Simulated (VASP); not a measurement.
## Bi2Ir2O7: pressure against volume scale, fitted and tested on a withheld row

System: Bi2Ir2O7, 4 Bi, 4 Ir and 14 O in the cell, space group Fd-3m. From the study “Bi2Ir2O7: structure and properties in VASP”.

Method: PBEsol, no spin polarisation; plane waves and PAW (Bi_d, Ir, O) (VASP 6.6.1). Settings shared by all rows: PAW datasets (Bi_d, Ir, O), PAW release PBE 64, 4×4×4 k-mesh, ENCUT 520 eV, ISMEAR 0, SIGMA 0.05 eV. Spin-orbit coupling is left out, and with elements this heavy it would split and shift bands near the Fermi level. The k-sampling is coarse for a metal, so the Fermi level, pressures and the shape of the cell carry errors. Magnetism was not tested. No search among competing phases was made, and a listed structure need not be the one stable at ambient conditions. All values are for a static lattice at zero temperature.

Results; the value marked ? is withheld:

| volume scale | pressure (GPa) |
| --- | --- |
| 0.94 | 15.53 |
| 0.96 | 9.71 |
| 0.98 | 4.61 |
| 1 | 0.00 |
| 1.02 | ? |
| 1.04 | -7.80 |
| 1.06 | -11.17 |

Choose a law, fit it, and give the withheld pressure (volume scale = 1.02).

**Law.** The bulk modulus is B = −dP/d ln V, and it changes with volume, so the pressure is fitted as a parabola in u = ln(V/1). In symbols, P = c0 + c1 u + c2 u², with pressure in GPa.

**Fit.** Least squares on 6 rows gives c0 = -0.017703, c1 = -219.647 and c2 = 498.757.

| volume scale | u | computed | fit | computed − fit |
| --- | --- | --- | --- | --- |
| 0.94 | -0.061875 | 15.53 | 15.483 | 0.047 |
| 0.96 | -0.040822 | 9.71 | 9.780 | -0.070 |
| 0.98 | -0.020203 | 4.61 | 4.623 | -0.013 |
| 1 | 0 | 0.00 | -0.018 | 0.018 |
| 1.04 | 0.039221 | -7.80 | -7.865 | 0.065 |
| 1.06 | 0.058269 | -11.17 | -11.123 | -0.047 |

At V = 1, where u = 0, the slope gives B = −dP/d ln V = 220 GPa. The fit crosses zero pressure at u = -8.1e-5, V = 0.9999.

**Prediction.** At volume scale = 1.02, u = 0.019803, so the law predicts -4.172 GPa. The computed value is -4.10 GPa, 0.072 above the prediction (1.7 % of it). The row lies between fitted rows, so this is an interpolation. The miss is 1.5 times the rms residual of the fit, 0.048.

Wall times in the study that this comes from, which may hold more runs than are used here (VASP, SCF, PBEsol, Bi2Ir2O7, 22 atoms, k-mesh 4×4×4, cutoff 520 eV): 7 runs, 48 to 55 s each, on 8 MPI ranks of Intel Xeon 6975P-C (Granite Rapids), shared host.

[Hosts, paths, dates, database ids (printed as entryN), source tags and the programs' standing remarks are cut or masked in the printed files.]

[A measured line is paired with the nearest computed mode of its activity, which favours agreement.]

[In band tables of VASP the shares of atoms and orbitals are scaled to a sum of 1 inside the atoms' spheres.]
